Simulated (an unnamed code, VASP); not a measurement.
# Cross-check of ZrO2 between VASP and the unnamed code, part 2 of 2

Wanted: the spread between two codes on one cell, functional and k mesh. The cell is taken from a series of runs on this material, whose earlier steps may have relaxed, scaled, displaced or heated it; both programs get it as it stands.

VASP 6.6.1 and the unnamed code.

So far: Starting point; the unnamed code: relaxation of cell and atoms, PBEsol.

### Step 3. VASP: relaxation of cell and atoms, PBEsol

Level of this step: PBEsol; plane waves and PAW (Zr_sv, O) (VASP).

The same cell, functional and mesh now go to VASP, with its own data sets.

Lines of VASP's logs that name or quote its potential files are left out.

INCAR reads:

```
SYSTEM = ZrO2
PREC = Accurate
ENCUT = 600
EDIFF = 1E-07
NELM = 120
ISMEAR = 0
SIGMA = 0.01
LREAL = .FALSE.
ALGO = Normal
GGA = PS
NBANDS = 45
LASPH = .TRUE.
LORBIT = 11
LWAVE = .FALSE.
LCHARG = .FALSE.
ISIF = 3
IBRION = 2
NSW = 80
EDIFFG = -0.005
GGA_COMPAT = .FALSE.
NELMIN = 4
EFERMI = MIDGAP
KPAR = 2
```

POSCAR reads:

```
ZrO2
1.0
    5.3940250000      0.0048510000      0.0109390000
   -1.9240300000      5.0393150000      0.0095770000
   -1.6938970000     -2.4609240000      4.8626120000
Zr O
3 6
Direct
    0.3173695126      0.1826394145      0.5000053780
    0.6826304874      0.8173784397      0.5000053780
    0.5000000000      0.0000089271      0.0000053780
    0.6739198174      0.1739287445      0.7689654262
    0.5330964467      0.3743581393      0.2859637600
    0.1256507878      0.9669124804      0.7140469960
    0.4669035533      0.6256597149      0.7140469960
    0.8743492122      0.0331053738      0.2859637600
    0.3260801826      0.8260891098      0.2310453298
```

KPOINTS reads:

```
Automatic mesh
0
Gamma
4 4 4
0 0 0
```

Potentials, in the order of the species: Zr_sv and O (PBE family, release 64).

Started as:

```sh
$ mpirun -np 2 vasp_std
```

Numbers of over 12 decimals in the logs are rounded to 6 here.

Output:

```text
[banner, memory and clock lines left out]
running    2 mpi-ranks, on    1 nodes
 distrk:  each k-point on    1 cores,    2 groups
 distr:  one band on    1 cores,    1 groups

 POSCAR found type information on POSCAR ZrO
 POSCAR found :  2 types and       9 ions
|                                                                             |
|               ----> ADVICE to this user running VASP <----                  |
|                                                                             |
|     You enforced a specific xc type in the INCAR file but a different       |
|     [... a line on the potential file left out ...]
|     I HOPE YOU KNOW WHAT YOU ARE DOING!                                     |
|                                                                             |

 LDA part: xc-table for (Slater+PW92), standard interpolation
 POSCAR, INCAR and KPOINTS ok, starting setup
 FFT: planning ... GRIDC
 FFT: planning ... GRID_SOFT
 FFT: planning ... GRID
 WAVECAR not read
 entering main loop
       N       E                     dE             d eps       ncg     rms          rms(c)
DAV:   1     0.777187885128E+03    0.77719E+03   -0.43234E+04  2160   0.177E+03
DAV:   2    -0.402617303185E+02   -0.81745E+03   -0.79816E+03  2752   0.466E+02
DAV:   3    -0.100814940017E+03   -0.60553E+02   -0.60280E+02  2808   0.123E+02
DAV:   4    -0.105433097394E+03   -0.46182E+01   -0.46126E+01  3760   0.265E+01
DAV:   5    -0.105588970016E+03   -0.15587E+00   -0.15587E+00  2883   0.398E+00    0.484E+01
DAV:   6    -0.892429754283E+02    0.16346E+02   -0.89756E+01  2830   0.485E+01    0.210E+01
DAV:   7    -0.891494681982E+02    0.93507E-01   -0.65473E+00  3208   0.119E+01    0.128E+01
DAV:   8    -0.890952286759E+02    0.54240E-01   -0.73944E-01  2640   0.507E+00    0.145E+00
DAV:   9    -0.890880811541E+02    0.71475E-02   -0.12826E-01  2886   0.165E+00    0.767E-01
DAV:  10    -0.890917999667E+02   -0.37188E-02   -0.32242E-02  2612   0.117E+00    0.397E-01
DAV:  11    -0.890913264835E+02    0.47348E-03   -0.50420E-03  2579   0.443E-01    0.111E-01
DAV:  12    -0.890914714292E+02   -0.14495E-03   -0.45571E-04  2748   0.120E-01    0.552E-02
DAV:  13    -0.890915120229E+02   -0.40594E-04   -0.94436E-05  2840   0.538E-02    0.926E-03
DAV:  14    -0.890915133750E+02   -0.13521E-05   -0.97855E-06  3189   0.154E-02    0.980E-03
DAV:  15    -0.890915146392E+02   -0.12642E-05   -0.22379E-06  2576   0.718E-03    0.492E-03
DAV:  16    -0.890915146797E+02   -0.40516E-07   -0.56547E-07  2357   0.444E-03
   1 F= -.89091515E+02 E0= -.89091515E+02  d E =-.890915E+02
[...]
2 F= -.89091271E+02 E0= -.89091271E+02  d E =0.243667E-03
[...]
3 F= -.89091688E+02 E0= -.89091688E+02  d E =-.173687E-03
[...]
4 F= -.89091705E+02 E0= -.89091705E+02  d E =-.163482E-04
[...]
5 F= -.89091713E+02 E0= -.89091713E+02  d E =-.250007E-04
[...]
6 F= -.89091723E+02 E0= -.89091723E+02  d E =-.100492E-04
[...]
7 F= -.89091729E+02 E0= -.89091729E+02  d E =-.158246E-04
 curvature:  -1.31 expect dE=-0.103E-04 dE for cont linesearch -0.226E-08
 trial: gam= 0.26398 g(F)=  0.683E-05 g(S)=  0.101E-05 ort = 0.316E-06 (trialstep = 0.622E+00)
 search vector abs. value=  0.120E-04
 bond charge predicted
       N       E                     dE             d eps       ncg     rms          rms(c)
DAV:   1    -0.890917349699E+02   -0.57844E-05   -0.89199E-04  2170   0.190E-01    0.106E-02
DAV:   2    -0.890917339535E+02    0.10163E-05   -0.18588E-05  2545   0.267E-02    0.583E-03
DAV:   3    -0.890917332344E+02    0.71915E-06   -0.16574E-06  2840   0.760E-03    0.188E-03
DAV:   4    -0.890917332165E+02    0.17917E-07   -0.20296E-07  2007   0.273E-03
   8 F= -.89091733E+02 E0= -.89091733E+02  d E =-.402408E-05
 trial-energy change:   -0.000004  1 .order   -0.000004   -0.000005   -0.000003
 step:   1.7324(harm=  1.7324)  dis= 0.00046  next Energy=   -89.091736 (dE=-0.686E-05)
 reached required accuracy - stopping structural energy minimisation
```

Hardware: 2 MPI ranks of Intel Xeon Platinum 8259CL at 2.50GHz (Skylake/Cascade Lake), shared host.

Parts of OUTCAR (step 3):

```text
ion  position               nearest neighbor table
   1  0.317  0.183  0.500-   8 2.04   7 2.04   4 2.10   9 2.10   5 2.16   6 2.16   2 3.24   3 3.28
                             3 3.28   2 3.29   2 3.29
   2  0.683  0.817  0.500-   6 2.04   5 2.04   9 2.10   4 2.10   7 2.16   8 2.16   1 3.24   3 3.28
                             3 3.28   1 3.29   1 3.29
   3  0.500  0.000  0.000-   9 2.08   4 2.08   6 2.10   8 2.10   7 2.10   5 2.10   2 3.28   1 3.28
                             2 3.28   1 3.28
   4  0.674  0.174  0.769-   3 2.08   1 2.10   2 2.10
   5  0.533  0.374  0.286-   2 2.04   3 2.10   1 2.16
   6  0.126  0.967  0.714-   2 2.04   3 2.10   1 2.16
   7  0.467  0.626  0.714-   1 2.04   3 2.10   2 2.16
   8  0.874  0.033  0.286-   1 2.04   3 2.10   2 2.16
   9  0.326  0.826  0.231-   3 2.08   2 2.10   1 2.10

  LATTYP: Found a base centered monoclinic cell.
 ALAT       =    20.3243910706
 B/A-ratio  =     0.4370391013
 C/A-ratio  =     0.2807981225
 COS(beta)  =    -0.9663600390

 Subroutine GETGRP returns: Found  4 space group operations
 (whereof  1 operations were pure point group operations)

The static configuration has the point symmetry C_1 .
 The point group associated with its full space group is C_2h.

 Found     24 irreducible k-points:

   k-points           NKPTS =     24   k-points in BZ     NKDIM =     24   number of bands    NBANDS=     45

   dimension x,y,z NGX =    48 NGY =   48 NGZ =   48
   dimension x,y,z NGXF=    96 NGYF=   96 NGZF=   96

   ENCUT  =  600.0 eV  44.10 Ry    6.64 a.u.  10.77 10.77 11.40*2*pi/ulx,y,z

   NELECT =      72.0000    total number of electrons

 k-points in reciprocal lattice and weights: Automatic mesh
   0.00000000  0.00000000  0.00000000       0.016
   0.25000000 -0.00000000 -0.00000000       0.062
   0.50000000 -0.00000000 -0.00000000       0.031
   0.25000000  0.25000000  0.00000000       0.031
   0.50000000  0.25000000  0.00000000       0.062
  -0.25000000  0.25000000 -0.00000000       0.031
   0.50000000  0.50000000  0.00000000       0.016
  -0.00000000  0.00000000  0.25000000       0.031
   0.25000000 -0.00000000  0.25000000       0.062
[...]
-0.25000000  0.25000000  0.50000000       0.031
   0.50000000  0.50000000  0.50000000       0.016

 average (electrostatic) potential at core
       1 -78.8311       2 -78.8311       3 -78.9537       4 -70.2257       5 -70.2891
       6 -70.2900       7 -70.2891       8 -70.2900       9 -70.2257

 E-fermi :   4.8162

 k-point     1 :       0.0000    0.0000    0.0000
  band No.  band energies     occupation
    ...
     32       1.8450      2.00000
     33       2.3107      2.00000
     34       2.4067      2.00000
     35       2.7254      2.00000
     36       2.7935      2.00000
     37       7.3024      0.00000
     38       7.7557      0.00000
     39       7.9778      0.00000
     40       8.1584      0.00000
     41       8.3524      0.00000
    ...

 k-point     2 :       0.2500   -0.0000   -0.0000
  band No.  band energies     occupation
    ...
     32       1.8241      2.00000
     33       2.0680      2.00000
     34       2.3520      2.00000
     35       2.4428      2.00000
     36       2.5669      2.00000
     37       7.4576      0.00000
     38       7.6268      0.00000
     39       7.9011      0.00000
     40       8.0688      0.00000
     41       8.2345      0.00000
    ...

 k-point     3 :       0.5000   -0.0000   -0.0000
  band No.  band energies     occupation
    ...
     32       1.7725      2.00000
     33       1.9667      2.00000
     34       2.2345      2.00000
     35       2.3790      2.00000
     36       2.4207      2.00000
     37       7.4488      0.00000
     38       7.5785      0.00000
     39       7.9206      0.00000
     40       8.0841      0.00000
     41       8.3827      0.00000
    ...

  Total        0.0006254     -0.0023756      0.0017558     -0.0039160     -0.0060761     -0.0041801
  in kB        0.0075565     -0.0287045      0.0212151     -0.0473162     -0.0734167     -0.0505076
  external PRESSURE =       0.0000224 kB  Pullay stress =       0.0000000 kB

  energy-cutoff  :      600.00
  volume of cell :      132.60
      direct lattice vectors                 reciprocal lattice vectors
     5.397036029  0.002174047  0.009744506     0.185077494  0.070601981  0.100220876
    -1.927606305  5.041169731  0.008381220    -0.000260684  0.198100420  0.100183897
    -1.694699797 -2.462090574  4.864049111    -0.000370330 -0.000482788  0.205216623

 POSITION                                       TOTAL-FORCE (eV/Angst)
 -----------------------------------------------------------------------------------
      0.51399     -0.31003      2.43667         0.001804     -0.001241      0.000000
      1.26069      2.89135      2.44555        -0.001804      0.001241     -0.000000
      2.69849      0.00112      0.00490         0.000000     -0.000000      0.000000
      2.00018     -1.01290      3.74931        -0.001828     -0.002657      0.002770
      1.67136      1.18362      1.39923         0.001620      0.000675      0.000307
     -2.39499      3.11641      3.48253        -0.000052     -0.001754     -0.000307
      0.10332      1.39769      3.48300        -0.001620     -0.000675     -0.000307
      4.16967     -0.53509      1.39970         0.000052      0.001754      0.000307
     -0.22550      3.59422      1.13292         0.001828      0.002657     -0.002770
 -----------------------------------------------------------------------------------
    total drift:                                0.000000     -0.000001     -0.000000

  FREE ENERGIE OF THE ION-ELECTRON SYSTEM (eV)
  ---------------------------------------------------
  free  energy   TOTEN  =       -89.0917332165 eV

  energy  without entropy=      -89.0917332165  energy(sigma->0) =      -89.09173322

 reached required accuracy - stopping structural energy minimisation

 total charge
# of ion       s       p       d       tot
------------------------------------------
    1        2.191   6.068   1.472   9.731
    2        2.191   6.068   1.472   9.731
    3        2.193   6.077   1.407   9.677
    4        1.562   3.489   0.000   5.051
    5        1.557   3.505   0.000   5.062
    6        1.557   3.505   0.000   5.062
    7        1.557   3.505   0.000   5.062
    8        1.557   3.505   0.000   5.062
    9        1.562   3.489   0.000   5.051
--------------------------------------------------
tot         15.927  39.212   4.352  59.491

[... 3 further parts left out ...]
```

The run keeps the 4 symmetry operations of its start, so it cannot find a distortion of lower symmetry.

### Step 4. Differences

Known differences besides the potentials themselves: fixed occupations in the unnamed code, narrow Gaussian smearing in VASP; the unnamed code makes its cores anew for this functional, VASP keeps those of its PBE data sets; the unnamed code adds a Pulay correction to the stress that steers its cell, VASP none. Total energies have different zeros and are not compared.

Both answers:

| quantity | unnamed code | VASP | difference |
| --- | --- | --- | --- |
| volume (Å³) | 132.49 | 132.60 | -0.08 % |
| edge a after relaxation, in the typed setting (Å) | 5.394 | 5.397 | -0.06 % |
| edge c after relaxation, in the typed setting (Å) | 5.707 | 5.709 | -0.03 % |

### Step 5. What came out

```json
{
 "difference in volume (relaxation of cell and atoms, PBEsol)": "-0.079 %"
}
```

**Reading.** The difference in volume is -0.079 % (relaxation of cell and atoms, PBEsol), within the 1.2 % picked in this series as the mark of a large difference, as far as the stopping tolerances let one tell. 1 further pair of this series is not shown here. How closely two codes agree says nothing of how well the functional describes the real material.

[Lines on the potential files, build, host, timing and source positions are cut from VASP's logs without a mark.]

[Logs are printed without paths, hosts, clocks, repeated set-up lines and the standing remarks that a program may print on its own settings, such as how far it seeks lower states.]

[Hosts, paths, dates, database ids (printed as entryN), source tags and the programs' standing remarks are cut or masked in the printed files.]

[VASP runs that did not converge can be left out without a line of their own.]
